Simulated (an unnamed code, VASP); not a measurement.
# Cross-check of Mg3PtN between VASP and the unnamed code, part 2 of 2

One calculation is typed for both programs; each brings its own data sets. How far apart do they land? The cell is taken from a series of runs on this material, whose earlier steps may have relaxed, scaled, displaced or heated it; both programs get it as it stands.

VASP 6.6.1 and the unnamed code.

So far: Starting point; the unnamed code: relaxation of cell and atoms, PBE.

The structure was built from a prototype and need not be the compound's stable phase.

## Step 3: VASP: relaxation of cell and atoms, PBE

Level of this step: VASP Kohn-Sham DFT of a periodic cell, PBE, VASP PAW PBE potentials, recommended; plane waves and PAW (Pt, Mg, N) (VASP).

The same cell, functional, mesh and smearing now go to VASP, with its own data sets.

Lines of VASP's logs that name or quote its potential files are left out.

Contents of INCAR:

```
ALGO = Normal ; EDIFF = 1E-7
EDIFFG = -0.02 ; ENCUT = 600
GGA = PE ; IBRION = 2
ISIF = 3 ; ISMEAR = -1
LASPH = True ; LCHARG = False
LREAL = False ; LWAVE = False
NELM = 100 ; NSW = 70
PREC = Accurate ; SIGMA = 0.05
```

Contents of POSCAR:

```
Mg3PtN
1.0
    3.9961344500      0.0000000000      0.0000000000
    0.0000000000      3.9961344500      0.0000000000
    0.0000000000      0.0000000000      3.9961344500
Pt Mg N
1 3 1
Direct
    0.0000000000      0.0000000000      0.0000000000
    0.5000000000      0.5000000000      0.0000000000
    0.5000000000      0.0000000000      0.5000000000
    0.0000000000      0.5000000000      0.5000000000
    0.5000000000      0.5000000000      0.5000000000
```

Contents of KPOINTS:

```
k-points
0
Gamma
  6 6 6
```

The projector-augmented-wave data sets are Pt, Mg and N (PBE family, release 64).

On the command line:

```sh
$ mpirun -np 1 vasp_std > vasp.out
```

Numbers of over 12 decimals in the logs are rounded to 6 here.

The log of the run:

```text
[banner, memory and clock lines left out]
POSCAR found type information on POSCAR PtMgN
 POSCAR found :  3 types and       5 ions
 LDA part: xc-table for (Slater+PW92), standard interpolation
 POSCAR, INCAR and KPOINTS ok, starting setup
 FFT: planning ... GRIDC
 FFT: planning ... GRID_SOFT
 FFT: planning ... GRID
 WAVECAR not read
 entering main loop
N       E                     dE             d eps       ncg     rms          rms(c)
DAV:   1     0.967897482268E+02    0.96790E+02   -0.99473E+03   568   0.142E+03
DAV:   2    -0.197443541156E+02   -0.11653E+03   -0.11150E+03   694   0.256E+02
DAV:   3    -0.265416444100E+02   -0.67973E+01   -0.67494E+01   686   0.681E+01
DAV:   4    -0.265991255162E+02   -0.57481E-01   -0.57464E-01   704   0.671E+00
DAV:   5    -0.265995398975E+02   -0.41438E-03   -0.41437E-03   710   0.541E-01    0.127E+01
DAV:   6    -0.223960880625E+02    0.42035E+01   -0.36012E+01   656   0.482E+01    0.612E+00
DAV:   7    -0.216628539194E+02    0.73323E+00   -0.44345E+00   572   0.197E+01    0.268E+00
DAV:   8    -0.216528238614E+02    0.10030E-01   -0.47872E-01   590   0.568E+00    0.126E+00
DAV:   9    -0.216307979281E+02    0.22026E-01   -0.68717E-02   746   0.243E+00    0.408E-01
DAV:  10    -0.216278121203E+02    0.29858E-02   -0.26012E-02   716   0.158E+00    0.135E-01
DAV:  11    -0.216276888712E+02    0.12325E-03   -0.28402E-03   596   0.484E-01    0.132E-01
DAV:  12    -0.216274423978E+02    0.24647E-03   -0.23645E-03   644   0.354E-01    0.398E-02
DAV:  13    -0.216274322007E+02    0.10197E-04   -0.17531E-04   596   0.116E-01    0.357E-02
DAV:  14    -0.216274169849E+02    0.15216E-04   -0.32543E-05   668   0.454E-02    0.129E-02
DAV:  15    -0.216274146368E+02    0.23481E-05   -0.74271E-06   638   0.219E-02    0.355E-03
DAV:  16    -0.216274144350E+02    0.20180E-06   -0.77726E-07   650   0.684E-03    0.129E-03
DAV:  17    -0.216274144170E+02    0.17989E-07   -0.75638E-08   298   0.250E-03
   1 F= -.21627414E+02 E0= -.21618533E+02  d E =-.216274E+02
       N       E                     dE             d eps       ncg     rms          rms(c)
DAV:   1    -0.309860790530E+02   -0.93587E+01   -0.15452E+02   560   0.112E+02    0.297E+01
DAV:   2    -0.221596873568E+02    0.88264E+01   -0.46579E+01   560   0.546E+01    0.110E+01
DAV:   3    -0.221083169162E+02    0.51370E-01   -0.91483E-01   590   0.788E+00    0.716E+00
DAV:   4    -0.220882734821E+02    0.20043E-01   -0.83624E-02   586   0.201E+00    0.271E+00
DAV:   5    -0.220850217695E+02    0.32517E-02   -0.41432E-02   676   0.190E+00    0.619E-01
DAV:   6    -0.220834242059E+02    0.15976E-02   -0.72563E-03   602   0.781E-01    0.226E-01
DAV:   7    -0.220836113399E+02   -0.18713E-03   -0.20386E-03   578   0.307E-01    0.112E-01
DAV:   8    -0.220834765219E+02    0.13482E-03   -0.53653E-04   602   0.152E-01    0.196E-02
DAV:   9    -0.220834756209E+02    0.90096E-06   -0.33702E-05   578   0.492E-02    0.506E-03
DAV:  10    -0.220834753766E+02    0.24433E-06   -0.48637E-06   626   0.139E-02    0.214E-03
DAV:  11    -0.220834753479E+02    0.28632E-07   -0.27498E-07   394   0.474E-03
   2 F= -.22083475E+02 E0= -.22072178E+02  d E =-.456061E+00
       N       E                     dE             d eps       ncg     rms          rms(c)
DAV:   1    -0.234132007045E+02   -0.13297E+01   -0.18377E+01   560   0.391E+01    0.734E+00
DAV:   2    -0.224214429801E+02    0.99176E+00   -0.11651E+01   560   0.251E+01    0.293E+00
DAV:   3    -0.221985899749E+02    0.22285E+00   -0.10687E+00   574   0.106E+01    0.962E-01
DAV:   4    -0.221996590680E+02   -0.10691E-02   -0.71046E-02   572   0.203E+00    0.577E-01
DAV:   5    -0.221997441063E+02   -0.85038E-04   -0.18134E-02   656   0.101E+00    0.271E-01
DAV:   6    -0.221988518001E+02    0.89231E-03   -0.51431E-03   668   0.614E-01    0.633E-02
DAV:   7    -0.221988730485E+02   -0.21248E-04   -0.92748E-04   560   0.240E-01    0.544E-02
DAV:   8    -0.221988580014E+02    0.15047E-04   -0.15103E-04   624   0.119E-01    0.103E-02
DAV:   9    -0.221988607892E+02   -0.27878E-05   -0.31706E-05   596   0.430E-02    0.619E-03
DAV:  10    -0.221988603778E+02    0.41145E-06   -0.93319E-07   608   0.742E-03    0.327E-03
DAV:  11    -0.221988601833E+02    0.19450E-06   -0.73449E-07   572   0.570E-03    0.491E-04
DAV:  12    -0.221988601812E+02    0.20734E-08   -0.15629E-08   280   0.109E-03
   3 F= -.22198860E+02 E0= -.22188569E+02  d E =-.571446E+00
[... lines that VASP prints between these steps are left out, but for these:]
 reached required accuracy - stopping structural energy minimisation
```

OUTCAR, selected parts (step 3):

```text
 ion  position               nearest neighbor table
   1  0.000  0.000  0.000-   2 2.83   3 2.83   4 2.83   3 2.83   4 2.83   2 2.83   4 2.83   4 2.83
                             2 2.83   3 2.83   3 2.83   2 2.83
   2  0.500  0.500  0.000-   5 2.00   5 2.00   4 2.83   1 2.83   3 2.83   4 2.83   3 2.83   1 2.83
                             3 2.83   3 2.83   1 2.83   4 2.83   4 2.83   1 2.83
   3  0.500  0.000  0.500-   5 2.00   5 2.00   4 2.83   1 2.83   1 2.83   2 2.83   2 2.83   4 2.83
                             2 2.83   2 2.83   1 2.83   4 2.83   1 2.83   4 2.83
   4  0.000  0.500  0.500-   5 2.00   5 2.00   3 2.83   1 2.83   1 2.83   2 2.83   1 2.83   3 2.83
                             1 2.83   2 2.83   3 2.83   2 2.83   2 2.83   3 2.83
   5  0.500  0.500  0.500-   2 2.00   3 2.00   4 2.00   2 2.00   3 2.00   4 2.00

----------------------------------------------------------------------------------------

  volume of cell :      63.8146

  direct lattice vectors                    reciprocal lattice vectors
     3.996134450  0.000000000  0.000000000     0.250241831  0.000000000  0.000000000
     0.000000000  3.996134450  0.000000000     0.000000000  0.250241831  0.000000000
     0.000000000  0.000000000  3.996134450     0.000000000  0.000000000  0.250241831

 Following reciprocal coordinates:
            Coordinates               Weight
  0.000000  0.000000  0.000000      1.000000
  0.166667  0.000000  0.000000      6.000000
  0.333333  0.000000  0.000000      6.000000
  0.500000  0.000000  0.000000      3.000000
  0.166667  0.166667  0.000000     12.000000
  0.333333  0.166667  0.000000     24.000000
  0.500000  0.166667  0.000000     12.000000
  0.333333  0.333333  0.000000     12.000000
  0.500000  0.333333  0.000000     12.000000
  0.500000  0.500000  0.000000      3.000000
[...]
7       2.7876      2.00000
      8       3.0700      2.00000
      9       3.2132      2.00000
     10       3.5796      2.00000
     11       4.2674      2.00000
     12       7.3011      0.00000
     13       8.2564      0.00000
     14      10.5354      0.00000

 k-point     8 :       0.3333    0.3333    0.0000
  band No.  band energies     occupation
      1      -8.8002      2.00000
      2      -0.6018      2.00000
      3       0.4637      2.00000
      4       1.6785      2.00000
      5       1.9205      2.00000
      6       2.2071      2.00000
      7       2.5972      2.00000
      8       3.0081      2.00000
      9       3.0220      2.00000
     10       3.3777      2.00000
     11       5.4748      0.04696
     12       6.4308      0.00000
     13       8.9525      0.00000
     14      10.4118      0.00000

 k-point     9 :       0.5000    0.3333    0.0000
  band No.  band energies     occupation
      1      -8.7575      2.00000
      2      -0.4781      2.00000
      3       0.4885      2.00000
      4       1.6967      2.00000
      5       1.7717      2.00000
      6       2.1700      2.00000
      7       2.6047      2.00000
      8       2.8418      2.00000
      9       3.1002      2.00000
     10       3.2991      2.00000
     11       5.3582      0.39722
     12       6.3876      0.00000
     13       9.2877      0.00000
     14      10.0000      0.00000

 k-point    10 :       0.5000    0.5000    0.0000
  band No.  band energies     occupation
      1      -8.7187      2.00000
      2       0.2439      2.00000
      3       0.2439      2.00000
      4       0.9293      2.00000
      5       2.0527      2.00000
      6       2.0748      2.00000
      7       2.5218      2.00000
      8       2.5218      2.00000
      9       3.2603      2.00000
     10       3.2649      2.00000
     11       5.9297      0.00001
     12       5.9297      0.00001
     13       9.4276      0.00000
     14      10.2637      0.00000

------------------------ aborting loop because EDIFF is reached ----------------------------------------

  FORCE on cell =-STRESS in cart. coord.  units (eV):
  Direction    XX          YY          ZZ          XY          YZ          ZX
  --------------------------------------------------------------------------------------
  augment    53.06240    53.06240    53.06240     0.00000     0.00000    -0.00000
  -------------------------------------------------------------------------------------
  Total        0.0307942      0.0307942      0.0307942      0.0000000     -0.0000000     -0.0000000
  in kB        0.6655998      0.6655998      0.6655998      0.0000000     -0.0000000     -0.0000000
  external PRESSURE =       0.6655998 kB  Pullay stress =       0.0000000 kB

 VOLUME and BASIS-vectors are now :
 -----------------------------------------------------------------------------
  energy-cutoff  :      600.00
  volume of cell :       74.13
      direct lattice vectors                 reciprocal lattice vectors
     4.200704907  0.000000000 -0.000000000     0.238055284  0.000000000 -0.000000000
    -0.000000000  4.200704907  0.000000000    -0.000000000  0.238055284 -0.000000000
     0.000000000  0.000000000  4.200704907     0.000000000 -0.000000000  0.238055284

 POSITION                                       TOTAL-FORCE (eV/Angst)
 -----------------------------------------------------------------------------------
      0.00000      0.00000      0.00000         0.000000     -0.000000      0.000000
      2.10035      2.10035      0.00000         0.000000      0.000000      0.000000
      2.10035      0.00000      2.10035         0.000000     -0.000000      0.000000
      0.00000      2.10035      2.10035         0.000000     -0.000000      0.000000
      2.10035      2.10035      2.10035        -0.000000      0.000000      0.000000
 -----------------------------------------------------------------------------------
    total drift:                                0.000000      0.000000     -0.000000

  FREE ENERGIE OF THE ION-ELECTRON SYSTEM (eV)
  ---------------------------------------------------
  free  energy   TOTEN  =       -22.1988601812 eV

  energy  without entropy=      -22.1782782102  energy(sigma->0) =      -22.18856920

 reached required accuracy - stopping structural energy minimisation

[... 10 further parts left out ...]
```

CONTCAR:

```
Mg3PtN
   1.00000000000000
     4.2007049066637805    0.0000000000000000   -0.0000000000000000
    -0.0000000000000000    4.2007049066637805    0.0000000000000000
     0.0000000000000000    0.0000000000000000    4.2007049066637805
  Pt              Mg              N
     1     3     1
Direct
     0.0000000000000000    0.0000000000000000    0.0000000000000000
     0.5000000000000000    0.5000000000000000    0.0000000000000000
     0.5000000000000000    0.0000000000000000    0.5000000000000000
     0.0000000000000000    0.5000000000000000    0.5000000000000000
     0.5000000000000000    0.5000000000000000    0.5000000000000000
```

After so large a change of volume the plane waves of the start cell no longer fit, so the final stress carries a basis-set error.

## Step 4: Differences

Known differences besides the potentials themselves: the data sets hold 53 valence electrons in the unnamed code (on its default PAW (the set named soft_2) files) and 21 in VASP; the cutoff is 420 eV in the unnamed code and 600 eV in VASP; the unnamed code adds a Pulay correction to the stress that steers its cell, VASP none. Total energies have different zeros and are not compared.

The two programs side by side:

```
                                         quantity  unnamed  VASP  difference
                                      volume (Å³)   74.40  74.13     +0.38 %
edge a after relaxation, in the typed setting (Å)   4.206  4.201     +0.13 %
```

## Step 5: Outcome

```
difference in volume (relaxation of cell and atoms, PBE) : 0.38 %
```

The difference in volume is 0.38 % (relaxation of cell and atoms, PBE), within the 1.2 % picked in this series as the mark of a large difference, as far as the stopping tolerances let one tell. The data sets hold unlike numbers of valence electrons (53 in the unnamed code and 21 in VASP), so part of the differences may come from the potentials. How closely two codes agree says nothing of how well the functional describes the real material.

[Lines on the potential files, build, host, timing and source positions are cut from VASP's logs without a mark.]

[Logs are printed without paths, hosts, clocks, repeated set-up lines and the standing remarks that a program may print on its own settings, such as how far it seeks lower states.]

[Hosts, paths, dates, database ids (printed as entryN), source tags and the programs' standing remarks are cut or masked in the printed files.]

[VASP runs that did not converge can be left out without a line of their own.]
